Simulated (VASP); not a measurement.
# ZrO2: O into a neighbouring O vacancy, part 2 of 2

Aim: the barrier for one hop in ZrO2: O into a neighbouring O vacancy. The start is a cell from a database of measured crystal structures.

VASP 6.6.1; PBEsol; plane waves and PAW (Zr_sv, O).

So far. Step 3 (Relax the start): The run ended after 26 ionic steps, 2.716 eV below its first step, once the forces on the free atoms met EDIFFG = -0.05. Step 4 (Relax the end): The run ended after 20 ionic steps, 2.857 eV below its first step, once the forces on the free atoms met EDIFFG = -0.05.

### 5. Nudged elastic band

Images on a straight line between the ends relax across the path, while springs keep them spaced along it.

This cell carries charge +2, set by NELECT and balanced by a uniform background.

The input, INCAR:

```
SYSTEM = Zr16O31
PREC = Normal
ENCUT = 400
EDIFF = 1E-05
NELM = 120
ISMEAR = 0
SIGMA = 0.05
LREAL = Auto
ALGO = Fast
GGA = PS
NELECT = 376
NBANDS = 222
LASPH = .TRUE.
LWAVE = .FALSE.
LCHARG = .FALSE.
NCORE = 2
IMAGES = 3
SPRING = -5
IBRION = 1
POTIM = 0.3
NSW = 50
EDIFFG = -0.05
ISYM = 0
ISIF = 0
```

The input, POSCAR:

```
Zr16O31
1.0
   -6.0006210792      5.2086720887      5.2580410950
    4.2683271920     -5.2086720887      5.2174029244
    6.0006210792      5.2086720887     -5.2580410950
Zr O
16 31
Direct
    0.5886642506      0.4950431317      0.3949987832
    0.0761668769      0.9883472743      0.3609456749
    0.0859334932      0.4915390528      0.8685497575
    0.5861115804      0.9934874056      0.8668658157
    0.8793648902      0.7610570743      0.8487318259
    0.3620535395      0.2318554093      0.8121642689
    0.3701037685      0.7544808704      0.3361487976
    0.8763435766      0.2646991072      0.3430463672
    0.4128120680      0.5083730471      0.6403462769
    0.9185084101      0.0043853695      0.6356367368
    0.9151865987      0.5082150924      0.1327281965
    0.4135716523      0.0129781907      0.1302860299
    0.1252535204      0.2487465256      0.1628916978
    0.6283677889      0.7642632561      0.1583228093
    0.6308526555      0.2393500810      0.6599585219
    0.1254267453      0.7410515392      0.6609868828
    0.0147581653      0.9622851768      0.1220907255
    0.0037525308      0.4561069917      0.6191388241
    0.5107269427      0.9534062796      0.6164043578
    0.6604966343      0.7882002473      0.8107159758
    0.1680466939      0.2870178769      0.8133809129
    0.1596826343      0.7931190453      0.2967982799
    0.6589244192      0.3071943806      0.2882340465
    0.4861622772      0.5290440429      0.8929079806
    0.9847197288      0.0429381732      0.8820659433
    0.0008509365      0.5475877097      0.3857163629
    0.4950597767      0.0458463804      0.3787321768
    0.3406393773      0.2217079941      0.1832763488
    0.8281823576      0.7009368283      0.1935267979
    0.8388777278      0.2010429292      0.6943550916
    0.3419863464      0.7082455597      0.7138239166
    0.8651247557      0.7183244217      0.6057013895
    0.3564803165      0.2082763015      0.5893542256
    0.3638822948      0.7139525154      0.0943512801
    0.8609422065      0.2168984029      0.0956654900
    0.3811847971      0.5396537709      0.4072373133
    0.8794376967      0.0383551434      0.3974151895
    0.8830565386      0.5309435358      0.8950291843
    0.3798885553      0.0363031861      0.8922603655
    0.1365934613      0.2863292530      0.4061450264
    0.6252855329      0.7415762793      0.3688459606
    0.6347068011      0.2843191071      0.9007801502
    0.1413661887      0.7881347045      0.9081915568
    0.6170690796      0.4638269636      0.6069193264
    0.1121562268      0.9562714242      0.5938894226
    0.1205825169      0.4663431664      0.1045865882
    0.6195013837      0.9768689368      0.1075045608
```

The input, KPOINTS:

```
Automatic mesh
0
Gamma
2 2 2
0 0 0
```

The input, 00/POSCAR:

```
Zr16O31
1.0
   -6.0006210792      5.2086720887      5.2580410950
    4.2683271920     -5.2086720887      5.2174029244
    6.0006210792      5.2086720887     -5.2580410950
Zr O
16 31
Direct
    0.5886642506      0.4950431317      0.3949987832
    0.0761668769      0.9883472743      0.3609456749
    0.0859334932      0.4915390528      0.8685497575
    0.5861115804      0.9934874056      0.8668658157
    0.8793648902      0.7610570743      0.8487318259
    0.3620535395      0.2318554093      0.8121642689
    0.3701037685      0.7544808704      0.3361487976
    0.8763435766      0.2646991072      0.3430463672
    0.4128120680      0.5083730471      0.6403462769
    0.9185084101      0.0043853695      0.6356367368
    0.9151865987      0.5082150924      0.1327281965
    0.4135716523      0.0129781907      0.1302860299
    0.1252535204      0.2487465256      0.1628916978
    0.6283677889      0.7642632561      0.1583228093
    0.6308526555      0.2393500810      0.6599585219
    0.1254267453      0.7410515392      0.6609868828
    0.0147581653      0.9622851768      0.1220907255
    0.0037525308      0.4561069917      0.6191388241
    0.5107269427      0.9534062796      0.6164043578
    0.6604966343      0.7882002473      0.8107159758
    0.1680466939      0.2870178769      0.8133809129
    0.1596826343      0.7931190453      0.2967982799
    0.6589244192      0.3071943806      0.2882340465
    0.4861622772      0.5290440429      0.8929079806
    0.9847197288      0.0429381732      0.8820659433
    0.0008509365      0.5475877097      0.3857163629
    0.4950597767      0.0458463804      0.3787321768
    0.3406393773      0.2217079941      0.1832763488
    0.8281823576      0.7009368283      0.1935267979
    0.8388777278      0.2010429292      0.6943550916
    0.3419863464      0.7082455597      0.7138239166
    0.8651247557      0.7183244217      0.6057013895
    0.3564803165      0.2082763015      0.5893542256
    0.3638822948      0.7139525154      0.0943512801
    0.8609422065      0.2168984029      0.0956654900
    0.3811847971      0.5396537709      0.4072373133
    0.8794376967      0.0383551434      0.3974151895
    0.8830565386      0.5309435358      0.8950291843
    0.3798885553      0.0363031861      0.8922603655
    0.1365934613      0.2863292530      0.4061450264
    0.6252855329      0.7415762793      0.3688459606
    0.6347068011      0.2843191071      0.9007801502
    0.1413661887      0.7881347045      0.9081915568
    0.6170690796      0.4638269636      0.6069193264
    0.1121562268      0.9562714242      0.5938894226
    0.1205825169      0.4663431664      0.1045865882
    0.6195013837      0.9768689368      0.1075045608
```

The input, 01/POSCAR:

```
Zr16O31
1.0
   -6.0006210792      5.2086720887      5.2580410950
    4.2683271920     -5.2086720887      5.2174029244
    6.0006210792      5.2086720887     -5.2580410950
Zr O
16 31
Direct
    0.5862162300      0.4884096720      0.3870928338
    0.0768378976      0.9895280829      0.3624679051
    0.0848256856      0.4930318791      0.8686668407
    0.5855220019      0.9932203134      0.8669462474
    0.8774244745      0.7606897670      0.8466670881
    0.3662875493      0.2376374948      0.8195367295
    0.3667973202      0.7551718578      0.3365172883
    0.8757356499      0.2617143336      0.3421891616
    0.4136220340      0.5074860308      0.6367285013
    0.9243363505      0.0112081080      0.6404298697
    0.9140850034      0.5065508496      0.1319547778
    0.4132206715      0.0089468579      0.1296820698
    0.1253379960      0.2476855100      0.1624658892
    0.6271296492      0.7572215747      0.1529945738
    0.6294508894      0.2397626142      0.6596606264
    0.1258430273      0.7405789191      0.6598144228
    0.0107760027      0.9605484869      0.1208567066
    0.0034988652      0.4557090241      0.6185032580
    0.5106024746      0.9534976534      0.6165411919
    0.6601559976      0.7889920519      0.8079856722
    0.1695547680      0.2912774831      0.8139163932
    0.1586292230      0.7930923892      0.2978408714
    0.6585887268      0.3006910254      0.2901634083
    0.4890709522      0.5313915007      0.8885643584
    0.9890357241      0.0438164645      0.8840136510
   -0.0025658031      0.5456751319      0.3842617664
    0.4948436550      0.0438294878      0.3795875717
    0.3389474172      0.2152605980      0.1879911531
    0.8306509873      0.7021207093      0.1942191131
    0.8392069694      0.2021922126      0.6955390940
    0.3405895073      0.7072794780      0.7096646372
    0.8576055768      0.7209620397      0.5988711628
    0.3574096806      0.2093399660      0.5909032372
    0.3642210264      0.7144043109      0.0965322041
    0.8607285380      0.2158070816      0.0956184442
    0.3837166209      0.5407044175      0.4044794591
    0.8769058852      0.0347458770      0.3976957672
    0.8823067013      0.5319825496      0.8952806869
    0.3808419763      0.0367268647      0.8943893442
    0.1366476045      0.2861511338      0.4058662376
    0.5978406712      0.6783281032      0.3122130423
    0.6349532307      0.2841555486      0.9013052118
    0.1395065390      0.7866289580      0.9055945772
    0.6176296153      0.4634294026      0.6059481579
    0.1157690185      0.9597522218      0.5978177384
    0.1187390580      0.4656701593      0.1041147264
    0.6186603481      0.9728227362      0.1050141634
```

The input, 02/POSCAR:

```
Zr16O31
1.0
   -6.0006210792      5.2086720887      5.2580410950
    4.2683271920     -5.2086720887      5.2174029244
    6.0006210792      5.2086720887     -5.2580410950
Zr O
16 31
Direct
    0.5837682094      0.4817762122      0.3791868844
    0.0775089182      0.9907088915      0.3639901354
    0.0837178780      0.4945247054      0.8687839239
    0.5849324234      0.9929532211      0.8670266792
    0.8754840588      0.7603224596      0.8446023503
    0.3705215591      0.2434195804      0.8269091901
    0.3634908718      0.7558628452      0.3368857790
    0.8751277232      0.2587295600      0.3413319560
    0.4144320000      0.5065990146      0.6331107257
    0.9301642908      0.0180308466      0.6452230026
    0.9129834082      0.5048866068      0.1311813590
    0.4128696907      0.0049155250      0.1290781097
    0.1254224715      0.2466244944      0.1620400805
    0.6258915095      0.7501798934      0.1476663382
    0.6280491233      0.2401751474      0.6593627310
    0.1262593092      0.7401062989      0.6586419628
    0.0067938400      0.9588117970      0.1196226876
    0.0032451996      0.4553110566      0.6178676918
    0.5104780065      0.9535890272      0.6166780260
    0.6598153608      0.7897838565      0.8052553686
    0.1710628422      0.2955370893      0.8144518735
    0.1575758117      0.7930657332      0.2988834628
    0.6582530345      0.2941876702      0.2920927702
    0.4919796271      0.5337389584      0.8842207362
    0.9933517194      0.0446947558      0.8859613588
   -0.0059825427      0.5437625541      0.3828071699
    0.4946275332      0.0418125952      0.3804429666
    0.3372554572      0.2088132019      0.1927059574
    0.8331196170      0.7033045903      0.1949114282
    0.8395362110      0.2033414960      0.6967230964
    0.3391926682      0.7063133963      0.7055053579
    0.8500863978      0.7235996577      0.5920409360
    0.3583390448      0.2104036305      0.5924522489
    0.3645597579      0.7148561065      0.0987131282
    0.8605148696      0.2147157603      0.0955713984
    0.3862484447      0.5417550641      0.4017216048
    0.8743740736      0.0311366106      0.3979763449
    0.8815568640      0.5330215635      0.8955321894
    0.3817953974      0.0371505432      0.8965183228
    0.1367017477      0.2859730146      0.4055874487
    0.5703958096      0.6150799272      0.2555801240
    0.6351996603      0.2839919900      0.9018302734
    0.1376468893      0.7851232115      0.9029975976
    0.6181901510      0.4630318416      0.6049769894
    0.1193818102      0.9632330195      0.6017460541
    0.1168955990      0.4649971522      0.1036428646
    0.6178193124      0.9687765355      0.1025237660
```

The input, 03/POSCAR:

```
Zr16O31
1.0
   -6.0006210792      5.2086720887      5.2580410950
    4.2683271920     -5.2086720887      5.2174029244
    6.0006210792      5.2086720887     -5.2580410950
Zr O
16 31
Direct
    0.5813201888      0.4751427525      0.3712809351
    0.0781799389      0.9918897001      0.3655123656
    0.0826100705      0.4960175318      0.8689010071
    0.5843428449      0.9926861288      0.8671071109
    0.8735436431      0.7599551522      0.8425376125
    0.3747555689      0.2492016660      0.8342816507
    0.3601844234      0.7565538327      0.3372542698
    0.8745197965      0.2557447864      0.3404747505
    0.4152419660      0.5057119983      0.6294929501
    0.9359922312      0.0248535852      0.6500161355
    0.9118818130      0.5032223639      0.1304079402
    0.4125187099      0.0008841922      0.1284741496
    0.1255069470      0.2455634789      0.1616142718
    0.6246533699      0.7431382120      0.1423381026
    0.6266473572      0.2405876806      0.6590648356
    0.1266755912      0.7396336788      0.6574695027
    0.0028116774      0.9570751072      0.1183886686
    0.0029915340      0.4549130890      0.6172321256
    0.5103535384      0.9536804011      0.6168148600
    0.6594747241      0.7905756612      0.8025250650
    0.1725709164      0.2997966955      0.8149873538
    0.1565224004      0.7930390772      0.2999260542
    0.6579173422      0.2876843149      0.2940221320
    0.4948883020      0.5360864162      0.8798771141
    0.9976677146      0.0455730471      0.8879090666
   -0.0093992823      0.5418499763      0.3813525735
    0.4944114114      0.0397957025      0.3812983616
    0.3355634972      0.2023658058      0.1974207617
    0.8355882467      0.7044884713      0.1956037434
    0.8398654526      0.2044907794      0.6979070987
    0.3377958291      0.7053473146      0.7013460786
    0.8425672188      0.7262372757      0.5852107092
    0.3592684090      0.2114672950      0.5940012606
    0.3648984895      0.7153079020      0.1008940522
    0.8603012011      0.2136244390      0.0955243525
    0.3887802686      0.5428057107      0.3989637506
    0.8718422620      0.0275273441      0.3982569226
    0.8808070267      0.5340605774      0.8957836920
    0.3827488184      0.0375742218      0.8986473015
    0.1367558909      0.2857948954      0.4053086599
    0.5429509480      0.5518317511      0.1989472056
    0.6354460898      0.2838284315      0.9023553350
    0.1357872396      0.7836174650      0.9004006180
    0.6187506866      0.4626342805      0.6040058209
    0.1229946019      0.9667138172      0.6056743699
    0.1150521400      0.4643241451      0.1031710029
    0.6169782768      0.9647303348      0.1000333687
```

The input, 04/POSCAR:

```
Zr16O31
1.0
   -6.0006210792      5.2086720887      5.2580410950
    4.2683271920     -5.2086720887      5.2174029244
    6.0006210792      5.2086720887     -5.2580410950
Zr O
16 31
Direct
    0.5788721682      0.4685092928      0.3633749857
    0.0788509596      0.9930705087      0.3670345958
    0.0815022629      0.4975103581      0.8690180903
    0.5837532664      0.9924190366      0.8671875426
    0.8716032274      0.7595878449      0.8404728747
    0.3789895787      0.2549837515      0.8416541113
    0.3568779751      0.7572448201      0.3376227605
    0.8739118698      0.2527600128      0.3396175449
    0.4160519320      0.5048249820      0.6258751745
    0.9418201716      0.0316763237      0.6548092684
    0.9107802177      0.5015581211      0.1296345215
    0.4121677291     -0.0031471407      0.1278701895
    0.1255914226      0.2445024633      0.1611884632
    0.6234152302      0.7360965306      0.1370098671
    0.6252455911      0.2410002138      0.6587669401
    0.1270918731      0.7391610586      0.6562970427
   -0.0011704853      0.9553384173      0.1171546497
    0.0027378684      0.4545151214      0.6165965595
    0.5102290703      0.9537717749      0.6169516941
    0.6591340874      0.7913674658      0.7997947614
    0.1740789905      0.3040563017      0.8155228341
    0.1554689891      0.7930124211      0.3009686457
    0.6575816498      0.2811809597      0.2959514938
    0.4977969770      0.5384338740      0.8755334919
    1.0019837099      0.0464513384      0.8898567743
   -0.0128160219      0.5399373985      0.3798979770
    0.4941952897      0.0377788099      0.3821537565
    0.3338715371      0.1959184097      0.2021355660
    0.8380568764      0.7056723523      0.1962960586
    0.8401946942      0.2056400628      0.6990911011
    0.3363989900      0.7043812329      0.6971867992
    0.8350480399      0.7288748937      0.5783804825
    0.3601977731      0.2125309595      0.5955502722
    0.3652372210      0.7157596975      0.1030749762
    0.8600875326      0.2125331177      0.0954773067
    0.3913120924      0.5438563573      0.3962058964
    0.8693104505      0.0239180777      0.3985375003
    0.8800571894      0.5350995912      0.8960351946
    0.3837022394      0.0379979004      0.9007762802
    0.1368100341      0.2856167762      0.4050298711
    0.5155060863      0.4885835751      0.1423142873
    0.6356925194      0.2836648730      0.9028803966
    0.1339275899      0.7821117185      0.8978036384
    0.6193112223      0.4622367195      0.6030346524
    0.1266073936      0.9701946148      0.6096026857
    0.1132086811      0.4636511380      0.1026991411
    0.6161372412      0.9606841342      0.0975429713
```

Potentials, in the order of the species: Zr_sv and O (PBE family, release 64).

Command:

```console
> mpirun -np 6 vasp_std
```

Wall time 28 min (6 MPI ranks of Intel Xeon 6975P-C (Granite Rapids), shared host); peak memory 2.2 GiB.

The path, image by image:

| image | path (A) | energy (eV) | O41: x, y, z (Å) |
| --- | --- | --- | --- |
| 0 | 0.000 | 0.0000 | 1.626, 1.315, 5.217 |
| 1 | 0.606 | 0.2231 | 1.298, 1.112, 4.975 |
| 2 | 1.205 | 0.6629 | 0.832, 0.954, 4.748 |
| 3 | 1.796 | 0.9304 | 0.318, 0.909, 4.616 |
| 4 | 2.381 | 0.8407 | -0.154, 0.881, 4.511 |

This step gave:

```yaml
electronic_cycles: 129
path_length: 2.381 Å
barrier: 0.9304 eV
barrier_in_the_reverse_direction: 0.08968 eV
barrier_from_a_spline_through_the_images: 0.9310 eV
reaction_energy: 0.8407 eV
```

What the program prints for this run, and its count of cycles, belong to image 1; the force that counts for the threshold is the band's, across the path.

### 6. What came out

| Property | Result |
| --- | --- |
| hop | O into a neighbouring O vacancy |
| barrier | 0.930 eV |
| barrier in the reverse direction | 0.0897 eV |
| barrier from a spline through the images | 0.931 eV |
| reaction energy | 0.841 eV |
| path length | 2.38 Å |

In words: The barrier is 0.93 eV forwards and 0.09 eV backwards. With an attempt frequency of 10¹³ per second, taken as a typical value, this barrier gives about 10^-3 hops a second at 300 K. No image climbs, so the saddle may lie somewhat above the highest image. The band met its force threshold after 13 steps. Cell and mesh are small and were not tested. The band started on a straight line, so other routes may lie lower.

[Lines on the potential files, build, host, timing and source positions are cut from VASP's logs without a mark.]

[Logs are printed without paths, hosts, clocks, repeated set-up lines and the standing remarks that a program may print on its own settings, such as how far it seeks lower states.]

[Hosts, paths, dates, database ids (printed as entryN), source tags and the programs' standing remarks are cut or masked in the printed files.]

[Runs that stopped without an error message from VASP are left out.]
